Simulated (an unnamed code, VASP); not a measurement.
**Cross-check of Al2O3 (Corundum) between VASP and the unnamed code**

One calculation is typed for both programs; each brings its own data sets. How far apart do they land? The cell is taken from a series of runs on this material, whose earlier steps may have relaxed, scaled, displaced or heated it; both programs get it as it stands.

Program: the unnamed code. Level of theory: plane waves, with VASP 6.6.1 beside it; PBE. Results are calculated unless marked as measured.

## (1) Set-up

Symmetry: R-3c, No. 167, trigonal system. Conventional cell: a = 4.760 Å, b = 4.760 Å, c = 12.931 Å, α = 90.00°, β = 90.00°, γ = 120.00°. Al has 6 O at 1.85 to 1.97 Å nearest. Nearest to O lie 4 Al at 1.85 to 1.97 Å. Farther neighbours and most contacts between anions are not listed.

## (2) the unnamed code: G0W0 gap, PBE

The unnamed code runs on its PAW soft_1 files.

Quasiparticle shifts depend on high empty states and on the cores, so they are the hardest test of two PAW sets.

input.yaml reads:

```yaml
crystal:
  lattice:
    - [2.38025, 1.3742379782, 4.3102073334]
    - [-2.38025, 1.3742379782, 4.3102073334]
    - [0.0, -2.7484759565, 4.3102073334]
  atoms:
    - { symbol: Al, position: [0.3521823677, 0.3521823677, 0.3521823677] }
    - { symbol: Al, position: [0.1478176323, 0.1478176323, 0.1478176323] }
    - { symbol: Al, position: [0.6478176323, 0.6478176323, 0.6478176323] }
    - { symbol: Al, position: [0.8521823677, 0.8521823677, 0.8521823677] }
    - { symbol: O, position: [0.5563711989, 0.9436288011, 0.25] }
    - { symbol: O, position: [0.25, 0.5563711989, 0.9436288011] }
    - { symbol: O, position: [0.9436288011, 0.25, 0.5563711989] }
    - { symbol: O, position: [0.4436288011, 0.0563711989, 0.75] }
    - { symbol: O, position: [0.75, 0.4436288011, 0.0563711989] }
    - { symbol: O, position: [0.0563711989, 0.75, 0.4436288011] }
kpoints:
  mp_grid: { grid: [4, 4, 4] }
hamiltonian:
  xc: pbe
  pseudopotentials: { kind: paw, paw: { folder: soft_1 } }
scf:
  occupations: { method: fixed }
gw:
  n_empty_bands: 319
  ecut_chi: 140
  qp_bands: [v3, c3]
  qp_kpoints: band_edges
  screening: { model: contour_deformation }
```

Run with:

```sh
$ dft run input.yaml --threads 3 --pin off --max-ram 92160MiB --backend cuda --events-out ev --progress --plain --runs-dir out --devices 1 --max-vram 13GiB
```

Numbers of over 12 decimals in the logs are rounded to 6 here.

The program printed:

```text
GPUs: using 1 of 1 available (devices: 1).
Engine: dft, x86_64-unknown-linux-gnu
Pseudopotentials: kind: paw
Pseudopotential: Al, paw, valence charge 3, recommended cutoff 420 eV (normal), soft_1/Al.paw
Pseudopotential: O, paw, valence charge 6, recommended cutoff 420 eV (normal), soft_1/O.paw
Functional definition: PBE
  parameter kappa = 0.804
  parameter beta = 0.066725
  exchange = pbe_x(kappa = kappa, mu = beta*pi^2/3)
  correlation = pbe_c(beta = beta)
device memory: the entry about to start is reckoned to put 1.7 GiB on a device that reports 49.8 GiB free (of which the cap on the GPU budget leaves the run 13.0 GiB)
GPU FFT provider: cuFFT
GPU libraries: cuBLAS 13.8.2, cuFFT 12.4.0, cuSOLVER 12.3.4
Crystal: 10 atoms, lattice volume = 84.593 Å³
Basis set: ecut = 420 eV, 1629 PW (Γ)
Bands: 34, of which v1, the nominal top of the filled ones, is band 24 counted from 1 (23 counted from 0)
Symmetry: 12 space group operations
Space group: R-3c (ITA 167), of the structure as read, at distance tolerance 4.4e-5 Å
k-points: 13 of 64
Non-local potential: Al, projectors of the file, l = 0: 2, l = 1: 2, l = 2: 1
Non-local potential: O, projectors of the file, l = 0: 2, l = 1: 2, l = 2: 1
PAW form: soft (Blöchl's): semilocal exchange-correlation on the pseudo side does not see the compensation charge
PAW one-centre angular grid: Al, 110 points (default); XC on 64 Gauss nodes
PAW one-centre angular grid: O, 110 points (default); XC on 64 Gauss nodes
Initial density: superposition of atomic densities (chi_scale 0.1, normalization cell, long waves kept (reshape's long-wave potential 0.00 eV rms))
Initial wavefunctions: pseudopotential atomic-orbital guess
GPU buffer pool allocated for 46656 grid points (all kernels)
GPU transforms: local potential and band sums: pruned to the plane-wave sphere, on 36×36×36
Functional: x = pbe(κ = 0.804, μ = 0.219515), c = pbe(β = 0.066725)
SCF iter   1: F=—  HF=-5573.290887 eV  |F-HF|=—  |Δ(HF+E_count)|=         —  Δρ=1.33e-1  dr2=1.38e1  ethr=3.10e-3  ⟨swp⟩=5.0  Hψ=1656  notcnv=0  defer=90
preconditioner: auto → Resta (q_TF=auto, 2.482 Å⁻¹)  ε∞=3.3  [insulator: Δε(μ)=7.257 eV  Ē_g=18.577 eV  n_scr=20 (ndim 8)  ℏωp=28.0 eV  f_vac=0.000  ε∞_Penn≈3.3]
SCF iter   2: F=—  HF=-5569.677210 eV  |F-HF|=—  |Δ(HF+E_count)|=    3.61e0  Δρ=4.30e-2  dr2=7.76e-1  ethr=3.10e-3  ⟨swp⟩=2.8  Hψ=955  notcnv=0  defer=93
SCF iter   3: F=—  HF=-5569.580325 eV  |F-HF|=—  |Δ(HF+E_count)|=   9.69e-2  Δρ=2.22e-2  dr2=2.33e-1  ethr=1.62e-3  ⟨swp⟩=1.6  Hψ=409  notcnv=0  defer=97
SCF iter   4: F=—  HF=-5569.578051 eV  |F-HF|=—  |Δ(HF+E_count)|=   2.27e-3  Δρ=1.51e-3  dr2=9.98e-4  ethr=4.86e-4  ⟨swp⟩=3.0  Hψ=734  notcnv=0  defer=101
SCF iter   5: F=—  HF=-5569.579513 eV  |F-HF|=—  |Δ(HF+E_count)|=   1.46e-3  Δρ=2.07e-4  dr2=4.19e-5  ethr=2.08e-6  ⟨swp⟩=2.1  Hψ=692  notcnv=0  defer=104
SCF iter   6: F=—  HF=-5569.579568 eV  |F-HF|=—  |Δ(HF+E_count)|=   5.50e-5  Δρ=4.88e-5  dr2=2.22e-6  ethr=8.72e-8  ⟨swp⟩=2.0  Hψ=757  notcnv=0  defer=93
SCF iter   7: F=-5569.579570 eV  HF=-5569.579570 eV  |F-HF|=1.80e-8  |Δ(HF+E_count)|=   2.20e-6  Δρ=5.67e-6  dr2=1.80e-8  ethr=2.08e-10  ⟨swp⟩=10.7  Hψ=2443  notcnv=0
SCF 1 converged in 7 iterations: F = -5569.579570 eV  dr2 = 1.80e-8
  greatest PAW one-centre occupation: 0.858 electrons in one spin orbital (limit 2), on the O atom at site 9 (counted from 0), in its partial waves of l = 0
device memory: the entry about to start is reckoned to put 2.3 GiB on a device that reports 49.4 GiB free (of which the cap on the GPU budget leaves the run 13.0 GiB)
NSCF: frozen V_eff on 13 k-points
the band table was solved once the SCF had ended and its energy, with any forces and stress, was formed, with the checks that follow a solve (1793 applications of the Hamiltonian). They found nothing against the state; the energy, forces and stress were not computed again (output.eigenvalues in the input reference)
device memory: the entry about to start is reckoned to put 4.3 GiB on a device that reports 48.3 GiB free (of which the cap on the GPU budget leaves the run 13.0 GiB)
NSCF: frozen V_eff on 13 k-points
G₀W₀ screening: q 1/13
[... further progress lines ...]
device memory: the entry about to start is reckoned to put 0.5 GiB on a device that reports 43.6 GiB free (of which the cap on the GPU budget leaves the run 13.0 GiB)
NSCF: frozen V_eff on 1 k-points
device memory: the entry about to start is reckoned to put 0.5 GiB on a device that reports 44.2 GiB free (of which the cap on the GPU budget leaves the run 13.0 GiB)
NSCF: frozen V_eff on 1 k-points
device memory: the entry about to start is reckoned to put 0.5 GiB on a device that reports 44.3 GiB free (of which the cap on the GPU budget leaves the run 13.0 GiB)
NSCF: frozen V_eff on 1 k-points
SCF converged after 7 iterations
Free energy (F): -5569.579570 eV
Harris-Foulkes:  -5569.579570 eV  (|F-HF|=1.80e-8)
Internal energy: -5569.579570 eV  (E = F + TS)
E sigma→0 (E₀):  -5569.579570 eV
[...]
E_paw        = -2858.611345  (= ΣΔE_a)
  E_vpaw       = -279.751554  (= ΣTr[D̂ρ^β])
  E_aug_tail   = 0.004748  (compensation charges beyond the density's cutoff)
  E_ewald      = -2401.573665
  E_smearing   = -0.000000  (= −TS)
  E_closure    = 0.000000  (closes the sum)
  Σ components = -5569.579570   (vs F -5569.579570, Δ=0.00e0)
--- Band table (eV; the first three rows and the last of 13) ---
  k-point 0: bands = [... 20 lower, 7.2672, 7.7164, 7.7164, 7.8034, 14.0510, 16.9375, 18.6225, 19.4290, ... 6 higher]
  k-point 1: bands = [... 20 lower, 7.0091, 7.3303, 7.6118, 7.6789, 15.3047, 17.9300, 17.9375, 18.5731, ... 6 higher]
  k-point 2: bands = [... 20 lower, 6.8620, 6.8620, 7.5064, 7.5064, 17.2836, 17.2836, 17.5139, 17.5139, ... 6 higher]
  k-point 12: bands = [... 20 lower, 7.3739, 7.3739, 7.3739, 7.3739, 16.4881, 16.4881, 18.9445, 18.9445, ... 6 higher]
--- G₀W₀: contour deformation, 5 samples at zero and on the imaginary axis and 2 off it, 64 q-points, 319 empty bands' worth ---
  eigenvalues of the whole cell's RPA ε∞ on this k-mesh (on a slab, of 1 + 4πα/V) = 3.0512, 3.0902, 3.0902; static W/v taken at q = 0 is 0.324907
  bands read: the sum over 343 bands ends inside a degenerate multiplet in 3 slots, whose members it reads at an even weight; the widest, k=12: bands 343 to 346 (counted from 1) at 1/4 each
  gw.qp_kpoints: band_edges: 12 of 13 stored k-points solved, in 1 pass; an edge of the gap read off the rows below is read off those points alone
    valence top: of the k-points left out ik 11 came nearest to being solved in a further pass, in band 24 (counted from 1, as in the quasiparticle table): it holds the edge there only if its correction is more favourable than any solved in that band by at least 0.587 eV; those differ by 0.116 eV
    conduction bottom: of the k-points left out ik 11 came nearest to being solved in a further pass, in band 25 (counted from 1, as in the quasiparticle table): it holds the edge there only if its correction is more favourable than any solved in that band by at least 3.424 eV; those differ by 0.419 eV
    ik  band        ε_KS         Σx   Σc(E_QP)       V_xc       Z   E_QP_lin       E_QP  E_QP is
     0    22      7.7164   -26.9984     4.2540   -21.3980  0.8083     6.3580     6.3700  root
     0    23      7.7164   -26.9984     4.2540   -21.3980  0.8083     6.3580     6.3700  root
     0    24      7.8034   -26.9625     4.2074   -21.4273  0.8090     6.4641     6.4756  root
     0    25     14.0510   -11.3787    -3.9265   -16.6388  0.8511    15.3923    15.3846  root
     0    26     16.9375    -7.9166    -4.3595   -13.5352  0.8562    18.2045    18.1965  root
     0    27     18.6225   -10.0971    -4.5991   -16.4936  0.8463    20.4384    20.4199  root
     1    22      7.3303   -26.5641     4.3907   -20.7295  0.8057     5.8717     5.8865  root
     1    23      7.6118   -26.8224     4.3084   -21.1294  0.8073     6.2142     6.2272  root
     1    24      7.6789   -26.8428     4.2794   -21.1963  0.8078     6.2993     6.3118  root
     1    25     15.3047   -11.9680    -3.9788   -17.4118  0.8443    16.7798    16.7697  root
     1    26     17.9300    -9.4836    -4.4818   -15.5596  0.8497    19.5380    19.5242  root
     1    27     17.9375    -8.6521    -4.4445   -14.5209  0.8489    19.3730    19.3618  root
     2    22      6.8620   -26.1614     4.4833   -20.1384  0.8040     5.3045     5.3223  root
     2    23      7.5064   -26.6480     4.3664   -20.8585  0.8063     6.0693     6.0834  root
     2    24      7.5064   -26.6480     4.3664   -20.8585  0.8063     6.0693     6.0834  root
     2    25     17.2836   -10.1932    -4.3311   -16.0222  0.8425    18.7939    18.7815  root
     2    26     17.2836   -10.1932    -4.3311   -16.0222  0.8425    18.7939    18.7815  root
     2    27     17.5139    -9.6817    -4.4466   -15.6757  0.8492    19.0741    19.0613  root
     3    22      7.1755   -26.3783     4.4654   -20.4231  0.8043     5.6694     5.6856  root
     3    23      7.5255   -26.7171     4.2731   -21.0547  0.8079     6.1231     6.1362  root
     3    24      7.6011   -26.8435     4.3070   -21.1502  0.8074     6.2018     6.2148  root
     3    25     15.5653   -11.9411    -4.0133   -17.4413  0.8433    17.0628    17.0522  root
     3    26     17.9541    -8.6536    -4.4331   -14.4986  0.8478    19.3771    19.3660  root
     3    27     18.0023    -9.5476    -4.4898   -15.6408  0.8494    19.6197    19.6057  root
[...]
10    26     17.6306   -10.2140    -4.4016   -16.1520  0.8406    19.1805    19.1670  root
    10    27     18.5813    -8.0718    -4.5084   -13.9804  0.8517    19.9924    19.9816  root
    12    22      7.3739   -26.7539     4.3456   -20.9903  0.8068     5.9421     5.9560  root
    12    23      7.3739   -26.7539     4.3456   -20.9903  0.8068     5.9421     5.9560  root
    12    24      7.3739   -26.7539     4.3456   -20.9903  0.8068     5.9421     5.9560  root
    12    25     16.4881   -10.4882    -4.2380   -16.1812  0.8449    17.9541    17.9431  root
    12    26     16.4881   -10.4882    -4.2380   -16.1812  0.8449    17.9541    17.9431  root
    12    27     18.9445    -7.1251    -4.5599   -13.0395  0.8564    20.3092    20.2989  root
```

It took 20 s on 1 × NVIDIA H100 80GB HBM3 (shared by up to 6 runs) with 3 threads of AMD EPYC 7R13 (Zen 3), shared host; peak memory 1.4 GiB.

The column dr2 measures how far the density is from self-consistency, as an energy; F and HF (Harris–Foulkes) agree once it is small.

(Part 1 of 2 ends here.)

[Lines on the potential files, build, host, timing and source positions are cut from VASP's logs without a mark.]

[Logs are printed without paths, hosts, clocks, repeated set-up lines and the standing remarks that a program may print on its own settings, such as how far it seeks lower states.]

[Hosts, paths, dates, database ids (printed as entryN), source tags and the programs' standing remarks are cut or masked in the printed files.]

[VASP runs that did not converge can be left out without a line of their own.]
